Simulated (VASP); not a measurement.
# Si (Cmce) in VASP: relaxation of cell and atoms with PBE

Aim: the relaxation of cell and atoms of Si with PBE.

Everything below comes from runs of VASP 6.6.1. Logs are shortened: lines on timing, memory, paths and dates and some standing lists are left out, and cuts for length are marked.

### Step 1. The cell of the first run

The structure is orthorhombic, space group Cmce (No. 64). The conventional cell has a = 4.771 Å, b = 7.601 Å, c = 3.743 Å, α = 90.00°, β = 90.00°, γ = 90.00°. Within 3.2 Å of Si (site symmetry m) lie 7 Si at 2.44 to 3.06 Å.

### Step 2. Relaxation of cell and atoms, PBE

File INCAR:

```
PREC = Accurate
ENCUT = 600
EDIFF = 1E-7
ISMEAR = 0
SIGMA = 0.1
LREAL = F
LASPH = T
NELM = 80
ALGO = Normal
ISIF = 3
LWAVE = F
LCHARG = F
GGA = PE
IBRION = 2
NSW = 80
EDIFFG = -0.01
```

File KPOINTS:

```
Automatic mesh
0
Gamma
  10 10 12
```

File POSCAR:

```
Si
1.0
    2.3856798238     -3.8003558515      0.0000000000
    2.3856798238      3.8003558515      0.0000000000
    0.0000000000      0.0000000000      3.7432046958
Si
4
Direct
    0.1473779009      0.8526220991      0.8519207627
    0.6473779009      0.3526220991      0.6480792373
    0.8526220991      0.1473779009      0.1480792373
    0.3526220991      0.6473779009      0.3519207627
```

Potentials or basis: VASP PAW PBE potentials, release 64 (Si).

The run is started by

```console
cat potpaw_PBE.64/Si/POTCAR > POTCAR
mpirun -np 1 vasp_std > vasp.out
```

OUTCAR:

```text
PREC = Accurate
   ENCUT = 600
   EDIFF = 1E-7
   ISMEAR = 0
   LREAL = F
   LASPH = T
   NELM = 80
   ISIF = 3
   GGA = PE
   IBRION = 2
   NSW = 80
   EDIFFG = -0.01

 ion  position               nearest neighbor table
   1  0.147  0.853  0.852-   4 2.44   4 2.44   3 2.50   2 2.50   2 2.50   3 3.06   3 3.06
   2  0.647  0.353  0.648-   3 2.44   3 2.44   4 2.50   1 2.50   1 2.50   4 3.06   4 3.06
   3  0.853  0.147  0.148-   2 2.44   2 2.44   1 2.50   4 2.50   4 2.50   1 3.06   1 3.06
   4  0.353  0.647  0.352-   1 2.44   1 2.44   2 2.50   3 2.50   3 2.50   2 3.06   2 3.06

  LATTYP: Found a base centered orthorhombic cell.
 ALAT       =     4.7713596476
 B/A-ratio  =     1.5929865414
 C/A-ratio  =     0.7845153106

  Lattice vectors:

 A1 = (   2.3856798238,  -3.8003558515,   0.0000000000)
 A2 = (   2.3856798238,   3.8003558515,   0.0000000000)
 A3 = (   0.0000000000,   0.0000000000,   3.7432046958)

Analysis of symmetry for initial positions (statically):
=====================================================================
 Subroutine PRICEL returns:
 Original cell was already a primitive cell.

 Routine SETGRP: Setting up the symmetry group for a
 base centered orthorhombic supercell.

 Subroutine GETGRP returns: Found  8 space group operations
 (whereof  4 operations were pure point group operations)
 out of a pool of  8 trial point group operations.

The static configuration has the point symmetry C_2h.
 The point group associated with its full space group is D_2h.

Analysis of symmetry for dynamics (positions and initial velocities):
=====================================================================
 Subroutine PRICEL returns:
 Original cell was already a primitive cell.

 Routine SETGRP: Setting up the symmetry group for a
 base centered orthorhombic supercell.

 Subroutine GETGRP returns: Found  8 space group operations
 (whereof  4 operations were pure point group operations)
 out of a pool of  8 trial point group operations.

The dynamic configuration has the point symmetry C_2h.
 The point group associated with its full space group is D_2h.

 Subroutine INISYM returns: Found  8 space group operations
 (whereof  4 operations are pure point group operations),
 and found     1 'primitive' translations

----------------------------------------------------------------------------------------

                                     Primitive cell

  volume of cell :      67.8750

  direct lattice vectors                    reciprocal lattice vectors
     2.385679824 -3.800355851  0.000000000     0.209583866 -0.131566627  0.000000000
     2.385679824  3.800355851  0.000000000     0.209583866  0.131566627  0.000000000
     0.000000000  0.000000000  3.743204696     0.000000000  0.000000000  0.267150766

  length of vectors
     4.487111857  4.487111857  3.743204696     0.247457419  0.247457419  0.267150766

  position of ions in fractional coordinates (direct lattice)
     0.147377901  0.852622099  0.851920763
     0.647377901  0.352622099  0.648079237
     0.852622099  0.147377901  0.148079237
     0.352622099  0.647377901  0.351920763

  ion indices of the primitive-cell ions
   primitive index   ion index
                 1           1
                 2           2
                 3           3
                 4           4

----------------------------------------------------------------------------------------

 KPOINTS: Automatic mesh

Automatic generation of k-mesh.
 Grid dimensions read from file:
 generate k-points for:   10   10   12

 Generating k-lattice:

  Cartesian coordinates                     Fractional coordinates (reciprocal lattice)
     0.020958387 -0.013156663  0.000000000     0.100000000 -0.000000000  0.000000000
     0.020958387  0.013156663  0.000000000    -0.000000000  0.100000000  0.000000000
     0.000000000  0.000000000  0.022262564     0.000000000  0.000000000  0.083333333

  Length of vectors
     0.024745742  0.024745742  0.022262564

  Shift w.r.t. Gamma in fractional coordinates (k-lattice)
     0.000000000  0.000000000  0.000000000

 Subroutine IBZKPT returns following result:
 ===========================================

 Found    217 irreducible k-points:

 Following reciprocal coordinates:
            Coordinates               Weight
  0.000000  0.000000  0.000000      1.000000
  0.100000 -0.000000  0.000000      4.000000
  0.200000 -0.000000  0.000000      4.000000
  0.300000 -0.000000  0.000000      4.000000
  0.400000  0.000000  0.000000      4.000000
  0.500000 -0.000000  0.000000      2.000000
[... 16 lines left out ...]
  0.300000  0.300000  0.000000      2.000000
  0.400000  0.300000  0.000000      4.000000
 [... further k-points ...]
   k-points           NKPTS =    217   k-points in BZ     NKDIM =    217   number of bands    NBANDS=     12
   number of dos      NEDOS =    301   number of ions     NIONS =      4
   total plane-waves  NPLWV =  38880
   dimension x,y,z NGX =    36 NGY =   36 NGZ =   30
   dimension x,y,z NGXF=    72 NGYF=   72 NGZF=   60
   ions per type =               4
   NGX,Y,Z   is equivalent  to a cutoff of  13.34, 13.34, 13.32 a.u.
   NGXF,Y,Z  is equivalent  to a cutoff of  26.68, 26.68, 26.65 a.u.
 SYSTEM =  unknown system
   PREC   = accura    normal or accurate (medium, high low for compatibility)
   ISTART =      0    job   : 0-new  1-cont  2-samecut
   ICHARG =      2    charge: 1-file 2-atom 10-const
   ISPIN  =      1    spin polarized calculation?
   LNONCOLLINEAR =      F non collinear calculations
   LSORBIT =      F    spin-orbit coupling
   LASPH  =      T    aspherical Exc in radial PAW
   ENCUT  =  600.0 eV  44.10 Ry    6.64 a.u.   8.96  8.96  7.48*2*pi/ulx,y,z
   NELM   =     80;   NELMIN=  2; NELMDL= -5     # of ELM steps
   EDIFF  = 0.1E-06   stopping-criterion for ELM
   LREAL  =      F    real-space projection
   EDIFFG = -.1E-01   stopping-criterion for IOM
   NSW    =     80    number of steps for IOM
   IBRION =      2    ionic relax: 0-MD 1-quasi-New 2-CG
   NFREE  =      1    steps in history (QN), initial steepest desc. (CG)
   ISIF   =      3    stress and relaxation
   ISYM   =      2    0-nonsym 1-usesym 2-fastsym
   POTIM  = 0.5000    time-step for ionic-motion
   TEBEG  =    0.0;   TEEND  =   0.0 temperature during run
   PSTRESS=    0.0 pullay stress
   NELECT =      16.0000    total number of electrons
   NUPDOWN=      -1.0000    fix difference up-down
   EMIN   =  10.00;   EMAX   =-10.00  energy-range for DOS
   EFERMI =   0.00;   METHOD = LEGACY
   ISMEAR =     0;   SIGMA  =   0.10  broadening in eV -4-tet -1-fermi 0-gaus
   EFERMI_NEDOS =   21; number of points for ismear=-14 and -15
   IALGO  =     38    algorithm
   IMIX   =      4    mixing-type and parameters
     AMIX     =   0.40;   BMIX     =  1.00
     AMIX_MAG =   1.60;   BMIX_MAG =  1.00
  volume/ion in A,a.u.               =      16.97       114.51
  Fermi-wavevector in a.u.,A,eV,Ry     =   1.011296  1.911072 13.914937  1.022719
  Thomas-Fermi vector in A             =   2.144337
   LORBIT       =      0    0 simple, 1 ext, 2 COOP (PROOUT), +10 PAW based schemes
   GGA     = PE    functional components
   LHFCALC =     F    Hartree Fock is set to
   AEXX    =    0.0000 exact exchange contribution
   IVDW    =     0    specifies the selected vdW correction
   LEPSILON=     F    determine dielectric tensor
   LRPA    =     F    only Hartree local field effects (RPA)
 conjugate gradient relaxation of ions
 non-spin polarized calculation
 Gauss-broadening in eV      SIGMA  =   0.10
  energy-cutoff  :      600.00
  volume of cell :       67.88
 maximum number of plane-waves:      2298
   NGX = 17   NGY = 17   NGZ = 15

--------------------------------------- Ionic step        1  -------------------------------------------

 number of electron      16.0000000 magnetization

 Free energy of the ion-electron system (eV)
  ---------------------------------------------------
  ext. energy  EPLUGINS =         0.00000000
  ---------------------------------------------------
  free energy    TOTEN  =       -20.25349109 eV

  energy without entropy =      -20.24477285  energy(sigma->0) =      -20.24913197

------------------------ aborting loop because EDIFF is reached ----------------------------------------

  FORCE on cell =-STRESS in cart. coord.  units (eV):
  Direction    XX          YY          ZZ          XY          YZ          ZX
  --------------------------------------------------------------------------------------
  -------------------------------------------------------------------------------------
  Total       -0.0632009      0.1019024     -0.0874426      0.0000000     -0.0000000      0.0000000
  in kB       -1.4918465      2.4053866     -2.0640675      0.0000000     -0.0000000      0.0000000
  external PRESSURE =      -0.3835091 kB  Pullay stress =       0.0000000 kB
[... 95 lines left out ...]
  FREE ENERGIE OF THE ION-ELECTRON SYSTEM (eV)
  ---------------------------------------------------
  free  energy   TOTEN  =       -20.2543607596 eV

  energy  without entropy=      -20.2455045901  energy(sigma->0) =      -20.24993267

[... ionic steps 4 to 7 ...]

--------------------------------------- Ionic step        8  -------------------------------------------

 number of electron      16.0000000 magnetization

------------------------ aborting loop because EDIFF is reached ----------------------------------------

  FORCE on cell =-STRESS in cart. coord.  units (eV):
  Direction    XX          YY          ZZ          XY          YZ          ZX
  --------------------------------------------------------------------------------------
  -------------------------------------------------------------------------------------
  Total       -0.0415878      0.0722954      0.1274861      0.0000000     -0.0000000      0.0000000
  in kB       -0.9860793      1.7141796      3.0227930      0.0000000     -0.0000000      0.0000000
  external PRESSURE =       1.2502978 kB  Pullay stress =       0.0000000 kB
[... 61 lines left out ...]
  energy  without entropy=      -20.2477649783  energy(sigma->0) =      -20.25178778

--------------------------------------- Ionic step       10  -------------------------------------------

 number of electron      16.0000000 magnetization

 Free energy of the ion-electron system (eV)
  ---------------------------------------------------
  ext. energy  EPLUGINS =         0.00000000
  ---------------------------------------------------
  free energy    TOTEN  =       -20.25589541 eV

  energy without entropy =      -20.24786111  energy(sigma->0) =      -20.25187826

 E-fermi :   7.8434     XC(G=0): -10.3842

 val. band max:        7.8334561020   @ k =   0.4000   0.1000   0.3333
 cond. band min:       7.8486878714   @ k =   0.2000   0.2000   0.0000
 fundamental gap:      0.0152317694
 Fermi energy:         7.8434252513

 k-point     1 :       0.0000    0.0000    0.0000
  band No.  band energies     occupation
      1      -5.2519      2.00000
      2       1.9748      2.00000
      3       2.8306      2.00000
      4       3.0560      2.00000
      5       3.2002      2.00000
      6       4.3567      2.00000
      7       4.8567      2.00000
      8       5.5358      2.00000
      9       7.3572      2.00000
     10      11.6748      0.00000
     11      12.4533      0.00000
     12      12.9780      0.00000
[... 331 lines left out ...]
 k-point    24 :       0.4000    0.3000    0.0000
  band No.  band energies     occupation
      1      -3.1298      2.00000
      2      -2.2361      2.00000
      3      -1.1299      2.00000
      4       4.9424      2.00000
      5       5.6891      2.00000
      6       6.1678      2.00000
      7       6.2521      2.00000
      8       7.1806      2.00000
      9       8.6934      0.00000
     10       9.3275      0.00000
     11      10.0412      0.00000
     12      11.2534      0.00000

 [... further k-points ...]
[... 5 lines left out ...]
  --------------------------------------------------------------------------------------
  -------------------------------------------------------------------------------------
  Total        0.0170484      0.0304571     -0.0073900      0.0000000      0.0000000      0.0000000
  in kB        0.4038667      0.7215081     -0.1750650      0.0000000      0.0000000      0.0000000
  external PRESSURE =       0.3167699 kB  Pullay stress =       0.0000000 kB
[... 19 lines left out ...]
  FREE ENERGIE OF THE ION-ELECTRON SYSTEM (eV)
  ---------------------------------------------------
  free  energy   TOTEN  =       -20.2558954062 eV

  energy  without entropy=      -20.2478611137  energy(sigma->0) =      -20.25187826

 reached required accuracy - stopping structural energy minimisation
```

Run time: 10 min. Hardware: 1 thread of Intel Xeon Platinum 8488C (Sapphire Rapids), shared host; peak memory 0.31 GiB.

What came out:

* Free energy: -20.2559 eV
* Relaxed volume: 16.91 Å³/atom
* Relaxed cell: a = 4.475 Å, b = 4.475 Å, c = 3.733 Å, α = 90.00°, β = 90.00°, γ = 115.21°
* Space group after relaxing (to 0.05 Å): Cmce (No. 64)
* Energy gained by relaxing: 0.6 meV/atom
* Ionic steps: 10
* Pressure after relaxing: 0.0 GPa
* Largest force after relaxing: 0.004 eV/Å
* Band gap on the k mesh: zero (band 8 reaches 8.59 eV, above the bottom of band 9 at 6.46 eV)

Forces in eV/Å, atoms in the order of the input:
```
Si   0.000 -0.004  0.001
Si   0.000 -0.004 -0.001
Si   0.000  0.004 -0.001
Si   0.000  0.004  0.001
```

The path:
```
step  energy change (eV)  largest force (eV/Å)  pressure (GPa)  volume (Å³)
   1              0.0000                0.0490           -0.04        67.88
   2             -0.0006                0.0365           -0.01        67.84
   3             -0.0009                0.0194            0.04        67.78
   4             -0.0011                0.0190           -0.04        67.81
   5             -0.0015                0.0305           -0.26        67.91
   6             -0.0017                0.0291           -0.23        67.88
   7             -0.0020                0.0249           -0.11        67.77
   8             -0.0022                0.0166            0.13        67.57
   9             -0.0023                0.0119            0.10        67.59
  10             -0.0024                0.0038            0.03        67.63
```

Final structure:
```cif
data_structure
_symmetry_space_group_name_H-M 'P 1'
_symmetry_Int_Tables_number 1
_cell_length_a 4.4748
_cell_length_b 4.4748
_cell_length_c 3.7332
_cell_angle_alpha 90.000
_cell_angle_beta 90.000
_cell_angle_gamma 115.209
_cell_volume 67.63
loop_
_atom_site_label
_atom_site_type_symbol
_atom_site_fract_x
_atom_site_fract_y
_atom_site_fract_z
_atom_site_occupancy
Si1 Si 0.14589 0.85411 0.84452 1
Si2 Si 0.64589 0.35411 0.65548 1
Si3 Si 0.85411 0.14589 0.15548 1
Si4 Si 0.35411 0.64589 0.34452 1
```
